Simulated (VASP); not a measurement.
# Si (Fd-3m) in VASP: a series of runs

The runs below take Si through single point, with PBE-based global hybrid with 5 % exact exchange, PBE-based global hybrid with 20 % exact exchange, PBE-based global hybrid with 90 % exact exchange.

Program: VASP 6.6.1. These are calculated values, not measurements. Logs are shortened: lines on timing, memory, paths and dates and some standing lists are left out, and cuts for length are marked.

## Step 1: The cell of the first run

The structure is cubic, space group Fd-3m (No. 227). The conventional cell has a = 5.427 Å, b = 5.427 Å, c = 5.427 Å, α = 90.00°, β = 90.00°, γ = 90.00°. Si (site symmetry -43m) has 4 Si at 2.35 Å within 3.1 Å.

## Step 2: Single point, PBE-based global hybrid with 5 % exact exchange

Input file POSCAR:

```
Si
1.0
    0.0000000000      2.7135600000      2.7135600000
    2.7135600000      0.0000000000      2.7135600000
    2.7135600000      2.7135600000      0.0000000000
Si
2
Direct
    0.7500000000      0.7500000000      0.7500000000
    0.5000000000      0.5000000000      0.5000000000
```

Input file INCAR.step1:

```
PREC     = Accurate       # precision mode
ENCUT    = 520            # plane-wave cutoff, eV
EDIFF    = 1E-5           # SCF threshold, eV
ISMEAR   = 0              # smearing method
SIGMA    = 0.01           # smearing width, eV
LREAL    = F              # projectors in reciprocal space
LASPH    = T              # aspherical terms in the spheres
NELM     = 100            # most SCF steps
ALGO     = Normal         # electronic algorithm
ISIF     = 2              # what is computed and relaxed
LWAVE    = T              # write WAVECAR
LCHARG   = F              # write CHGCAR
NBANDS   = 11             # bands
GGA      = PE             # functional
LUSENCCL = F
```

Input file INCAR.step2:

```
PREC     = Accurate       # precision mode
ENCUT    = 520            # plane-wave cutoff, eV
EDIFF    = 1E-7           # SCF threshold, eV
ISMEAR   = 0              # smearing method
SIGMA    = 0.01           # smearing width, eV
LREAL    = F              # projectors in reciprocal space
LASPH    = T              # aspherical terms in the spheres
NELM     = 100            # most SCF steps
ALGO     = Normal         # electronic algorithm
ISIF     = 2              # what is computed and relaxed
LWAVE    = F              # write WAVECAR
LCHARG   = F              # write CHGCAR
GGA      = PE             # functional
LHFCALC  = T              # exact exchange
AEXX     = 0.05           # exact-exchange fraction
PRECFOCK = Normal       
NBANDS   = 11             # bands
ISTART   = 1            
LUSENCCL = F
```

Input file KPOINTS:

```
Automatic mesh
0
Gamma
  6 6 6
```

Potentials or basis: VASP PAW PBE potentials, release 64 (Si).

Started as:

```bash
> cat potpaw_PBE.64/Si/POTCAR > POTCAR
> cp INCAR.step1 INCAR
> mpirun -np 1 vasp_std > vasp.out
> cp INCAR.step2 INCAR
> mpirun -np 1 vasp_std > vasp.out
```

OUTCAR:

```text
PREC = Accurate
   ENCUT = 520
   EDIFF = 1E-7
   ISMEAR = 0
   LREAL = F
   LASPH = T
   NELM = 100
   ISIF = 2
   GGA = PE
   LHFCALC = T
   AEXX = 0.05
   PRECFOCK = Normal
   ISTART = 1

 ion  position               nearest neighbor table
   1  0.750  0.750  0.750-   2 2.35   2 2.35   2 2.35   2 2.35
   2  0.500  0.500  0.500-   1 2.35   1 2.35   1 2.35   1 2.35

  LATTYP: Found a face centered cubic cell.
 ALAT       =     5.4271200000

  Lattice vectors:

 A1 = (   0.0000000000,   2.7135600000,   2.7135600000)
 A2 = (   2.7135600000,   0.0000000000,   2.7135600000)
 A3 = (   2.7135600000,   2.7135600000,   0.0000000000)

Analysis of symmetry for initial positions (statically):
=====================================================================
 Subroutine PRICEL returns:
 Original cell was already a primitive cell.

 Routine SETGRP: Setting up the symmetry group for a
 face centered cubic supercell.

 Subroutine GETGRP returns: Found 48 space group operations
 (whereof 24 operations were pure point group operations)
 out of a pool of 48 trial point group operations.

The static configuration has the point symmetry T_d .
 The point group associated with its full space group is O_h .

Analysis of symmetry for dynamics (positions and initial velocities):
=====================================================================
 Subroutine PRICEL returns:
 Original cell was already a primitive cell.

 Routine SETGRP: Setting up the symmetry group for a
 face centered cubic supercell.

 Subroutine GETGRP returns: Found 48 space group operations
 (whereof 24 operations were pure point group operations)
 out of a pool of 48 trial point group operations.

The dynamic configuration has the point symmetry T_d .
 The point group associated with its full space group is O_h .

 Subroutine INISYM returns: Found 48 space group operations
 (whereof 24 operations are pure point group operations),
 and found     1 'primitive' translations

----------------------------------------------------------------------------------------

                                     Primitive cell

  volume of cell :      39.9621

  direct lattice vectors                    reciprocal lattice vectors
     0.000000000  2.713560000  2.713560000    -0.184259792  0.184259792  0.184259792
     2.713560000  0.000000000  2.713560000     0.184259792 -0.184259792  0.184259792
     2.713560000  2.713560000  0.000000000     0.184259792  0.184259792 -0.184259792

  length of vectors
     3.837553354  3.837553354  3.837553354     0.319147321  0.319147321  0.319147321

  position of ions in fractional coordinates (direct lattice)
     0.750000000  0.750000000  0.750000000
     0.500000000  0.500000000  0.500000000

  ion indices of the primitive-cell ions
   primitive index   ion index
                 1           1
                 2           2

----------------------------------------------------------------------------------------

 KPOINTS: Automatic mesh

Automatic generation of k-mesh.
 Grid dimensions read from file:
 generate k-points for:    6    6    6

 Generating k-lattice:

  Cartesian coordinates                     Fractional coordinates (reciprocal lattice)
    -0.030709965  0.030709965  0.030709965     0.166666667  0.000000000  0.000000000
     0.030709965 -0.030709965  0.030709965     0.000000000  0.166666667  0.000000000
     0.030709965  0.030709965 -0.030709965     0.000000000  0.000000000  0.166666667

  Length of vectors
     0.053191220  0.053191220  0.053191220

  Shift w.r.t. Gamma in fractional coordinates (k-lattice)
     0.000000000  0.000000000  0.000000000

 Subroutine IBZKPT returns following result:
 ===========================================

 Found     16 irreducible k-points:

 Following reciprocal coordinates:
            Coordinates               Weight
  0.000000  0.000000  0.000000      1.000000
  0.166667  0.000000  0.000000      8.000000
  0.333333  0.000000  0.000000      8.000000
  0.500000  0.000000  0.000000      4.000000
  0.166667  0.166667  0.000000      6.000000
  0.333333  0.166667  0.000000     24.000000
[... 8 lines left out ...]
 -0.333333  0.333333  0.166667     24.000000
 -0.333333  0.500000  0.166667     12.000000
   k-points           NKPTS =     16   k-points in BZ     NKDIM =    216   number of bands    NBANDS=     11
   number of dos      NEDOS =    301   number of ions     NIONS =      2
   total plane-waves  NPLWV =  27000
   dimension x,y,z NGX =    30 NGY =   30 NGZ =   30
   dimension x,y,z NGXF=    60 NGYF=   60 NGZF=   60
   ions per type =               2
   NGX,Y,Z   is equivalent  to a cutoff of  13.00, 13.00, 13.00 a.u.
   NGXF,Y,Z  is equivalent  to a cutoff of  25.99, 25.99, 25.99 a.u.
 SYSTEM =  unknown system
   PREC   = accura    normal or accurate (medium, high low for compatibility)
   ISTART =      1    job   : 0-new  1-cont  2-samecut
   ICHARG =      0    charge: 1-file 2-atom 10-const
   ISPIN  =      1    spin polarized calculation?
   LNONCOLLINEAR =      F non collinear calculations
   LSORBIT =      F    spin-orbit coupling
   LASPH  =      T    aspherical Exc in radial PAW
   ENCUT  =  520.0 eV  38.22 Ry    6.18 a.u.   7.14  7.14  7.14*2*pi/ulx,y,z
   NELM   =    100;   NELMIN=  2; NELMDL=  0     # of ELM steps
   EDIFF  = 0.1E-06   stopping-criterion for ELM
   LREAL  =      F    real-space projection
   EDIFFG = 0.1E-05   stopping-criterion for IOM
   NSW    =      0    number of steps for IOM
   IBRION =     -1    ionic relax: 0-MD 1-quasi-New 2-CG
   NFREE  =      0    steps in history (QN), initial steepest desc. (CG)
   ISIF   =      2    stress and relaxation
   ISYM   =      3    0-nonsym 1-usesym 2-fastsym
   POTIM  = 0.5000    time-step for ionic-motion
   TEBEG  =    0.0;   TEEND  =   0.0 temperature during run
   PSTRESS=    0.0 pullay stress
   NELECT =       8.0000    total number of electrons
   NUPDOWN=      -1.0000    fix difference up-down
   EMIN   =  10.00;   EMAX   =-10.00  energy-range for DOS
   EFERMI =   0.00;   METHOD = LEGACY
   ISMEAR =     0;   SIGMA  =   0.01  broadening in eV -4-tet -1-fermi 0-gaus
   EFERMI_NEDOS =   21; number of points for ismear=-14 and -15
   IALGO  =     38    algorithm
   IMIX   =      1    mixing-type and parameters
     AMIX     =   0.40;   BMIX     =  1.00
     AMIX_MAG =   1.60;   BMIX_MAG =  1.00
  volume/ion in A,a.u.               =      19.98       134.84
  Fermi-wavevector in a.u.,A,eV,Ry     =   0.957684  1.809760 12.478691  0.917158
  Thomas-Fermi vector in A             =   2.086724
   LORBIT       =      0    0 simple, 1 ext, 2 COOP (PROOUT), +10 PAW based schemes
   GGA     = PE    functional components
   LHFCALC =     T    Hartree Fock is set to
   PRECFOCK=normal    Normal, Fast or Accurate (Low or Medium for compatibility)
   ENCUT4O =  -1.0   cutoff for four orbital integrals eV
   NKREDX  =     1    reduce k-point grid by
   NKREDY  =     1    reduce k-point grid by
   NKREDZ  =     1    reduce k-point grid by
   AEXX    =    0.0500 exact exchange contribution
   HFSCREEN=    0.0000 screening length (either q_TF or 0.3 A-1)
   HFSCREENC=   0.0000 screening length for correlation (either q_TF or 0.3 A-1)
   ENCUTFOCK=  -1.0 apply spherical cutoff to Coloumb kernel
   IVDW    =     0    specifies the selected vdW correction
   LEPSILON=     F    determine dielectric tensor
   LRPA    =     F    only Hartree local field effects (RPA)
 non-spin polarized calculation
 Gauss-broadening in eV      SIGMA  =   0.01
  energy-cutoff  :      520.00
  volume of cell :       39.96
 maximum number of plane-waves:      1090
 NGX is ok and might be reduce to    30
  NGX = 24; NGY = 24; NGZ = 24

 number of electron       8.0000000 magnetization

 Free energy of the ion-electron system (eV)
  ---------------------------------------------------
  ext. energy  EPLUGINS =         0.00000000
  ---------------------------------------------------
  free energy    TOTEN  =       -11.36131745 eV

  energy without entropy =      -11.36131745  energy(sigma->0) =      -11.36131745

 E-fermi :   5.8024     XC(G=0):  -9.0217

 val. band max:        5.7194328340   @ k =   0.0000   0.0000   0.0000
 cond. band min:       6.6677105029   @ k =   0.5000   0.5000   0.0000
 fundamental gap:      0.9482776689
 Fermi energy:         5.8024089002

 k-point     1 :       0.0000    0.0000    0.0000
  band No.  band energies     occupation
      1      -6.5452      2.00000
      2       5.7194      2.00000
      3       5.7194      2.00000
      4       5.7194      2.00000
      5       8.5640      0.00000
      6       8.5640      0.00000
      7       8.5640      0.00000
      8       9.4356      0.00000
      9      13.7914      0.00000
     10      13.7914      0.00000
     11      13.9892      0.00000

 k-point     2 :       0.1667    0.0000    0.0000
  band No.  band energies     occupation
      1      -6.1753      2.00000
      2       3.2913      2.00000
      3       5.2621      2.00000
      4       5.2621      2.00000
      5       8.3590      0.00000
      6       9.2236      0.00000
      7       9.2236      0.00000
      8      11.5313      0.00000
      9      13.1411      0.00000
     10      13.1411      0.00000
     11      15.1393      0.00000

 k-point     3 :       0.3333    0.0000    0.0000
  band No.  band energies     occupation
      1      -5.1347      2.00000
      2       0.2509      2.00000
      3       4.6962      2.00000
      4       4.6962      2.00000
      5       7.7622      0.00000
      6       9.5228      0.00000
      7       9.5228      0.00000
      8      13.9364      0.00000
      9      14.0622      0.00000
     10      14.0622      0.00000
     11      15.2054      0.00000
[... 155 lines left out ...]
 k-point    15 :      -0.3333    0.3333    0.1667
  band No.  band energies     occupation
      1      -3.1875      2.00000
      2      -1.2967      2.00000
      3       1.6120      2.00000
      4       2.8947      2.00000
      5       9.3521      0.00000
      6       9.5808      0.00000
      7      12.1550      0.00000
      8      12.6018      0.00000
      9      13.6514      0.00000
     10      17.2392      0.00000
     11      18.1014      0.00000

 k-point    16 :      -0.3333    0.5000    0.1667
  band No.  band energies     occupation
      1      -2.1717      2.00000
      2      -2.1717      2.00000
      3       1.9869      2.00000
      4       1.9869      2.00000
      5       8.7431      0.00000
      6       8.7431      0.00000
      7      12.8433      0.00000
      8      12.8433      0.00000
      9      16.7157      0.00000
     10      16.7157      0.00000
     11      19.1112      0.00000

------------------------ aborting loop because EDIFF is reached ----------------------------------------

  FORCE on cell =-STRESS in cart. coord.  units (eV):
  Direction    XX          YY          ZZ          XY          YZ          ZX
  --------------------------------------------------------------------------------------
  -------------------------------------------------------------------------------------
  Total        0.4487321      0.4487321      0.4487321      0.0000000     -0.0000000     -0.0000000
  in kB       17.9907566     17.9907566     17.9907566      0.0000000     -0.0000000     -0.0000000
  external PRESSURE =      17.9907566 kB  Pullay stress =       0.0000000 kB

 VOLUME and BASIS-vectors are now :
 -----------------------------------------------------------------------------
  energy-cutoff  :      520.00
  volume of cell :       39.96
      direct lattice vectors                 reciprocal lattice vectors
     0.000000000  2.713560000  2.713560000    -0.184259792  0.184259792  0.184259792
     2.713560000  0.000000000  2.713560000     0.184259792 -0.184259792  0.184259792
     2.713560000  2.713560000  0.000000000     0.184259792  0.184259792 -0.184259792

 POSITION                                       TOTAL-FORCE (eV/Angst)
 -----------------------------------------------------------------------------------
      4.07034      4.07034      4.07034         0.000000      0.000000      0.000000
      2.71356      2.71356      2.71356        -0.000000      0.000000      0.000000
 -----------------------------------------------------------------------------------
    total drift:                                0.000000     -0.000000      0.000000

  FREE ENERGIE OF THE ION-ELECTRON SYSTEM (eV)
  ---------------------------------------------------
  free  energy   TOTEN  =       -11.3613174476 eV

  energy  without entropy=      -11.3613174476  energy(sigma->0) =      -11.36131745
```

Run time: 16 min. Hardware: 1 × NVIDIA H100 80GB with 1 thread of AMD EPYC 7R13 (Zen 3), shared host; peak memory 1.2 GiB.

What came out:

| Quantity | Value |
| --- | --- |
| Free energy | -11.3613 eV |
| Pressure | 1.8 GPa |
| Band gap on the k mesh | 0.95 eV (least direct gap 2.84 eV) |

Levels at points of the mesh, in eV from the valence-band top:
```csv
k point,band 2,band 3,band 4,band 5,band 6,band 7
"(0.00, 0.00, 0.00)",0.00,0.00,0.00,2.84,2.84,2.84
"(0.50, 0.00, 0.00)",-7.15,-1.23,-1.23,1.81,3.63,3.63
"(0.50, 0.50, 0.00)",-8.02,-2.92,-2.92,0.95,0.95,10.55
```

Caveat: the PAW data sets were made with another functional, which shifts forces and pressure a little. A k mesh can miss the band edges.

(Part 1 of 2 ends here.)
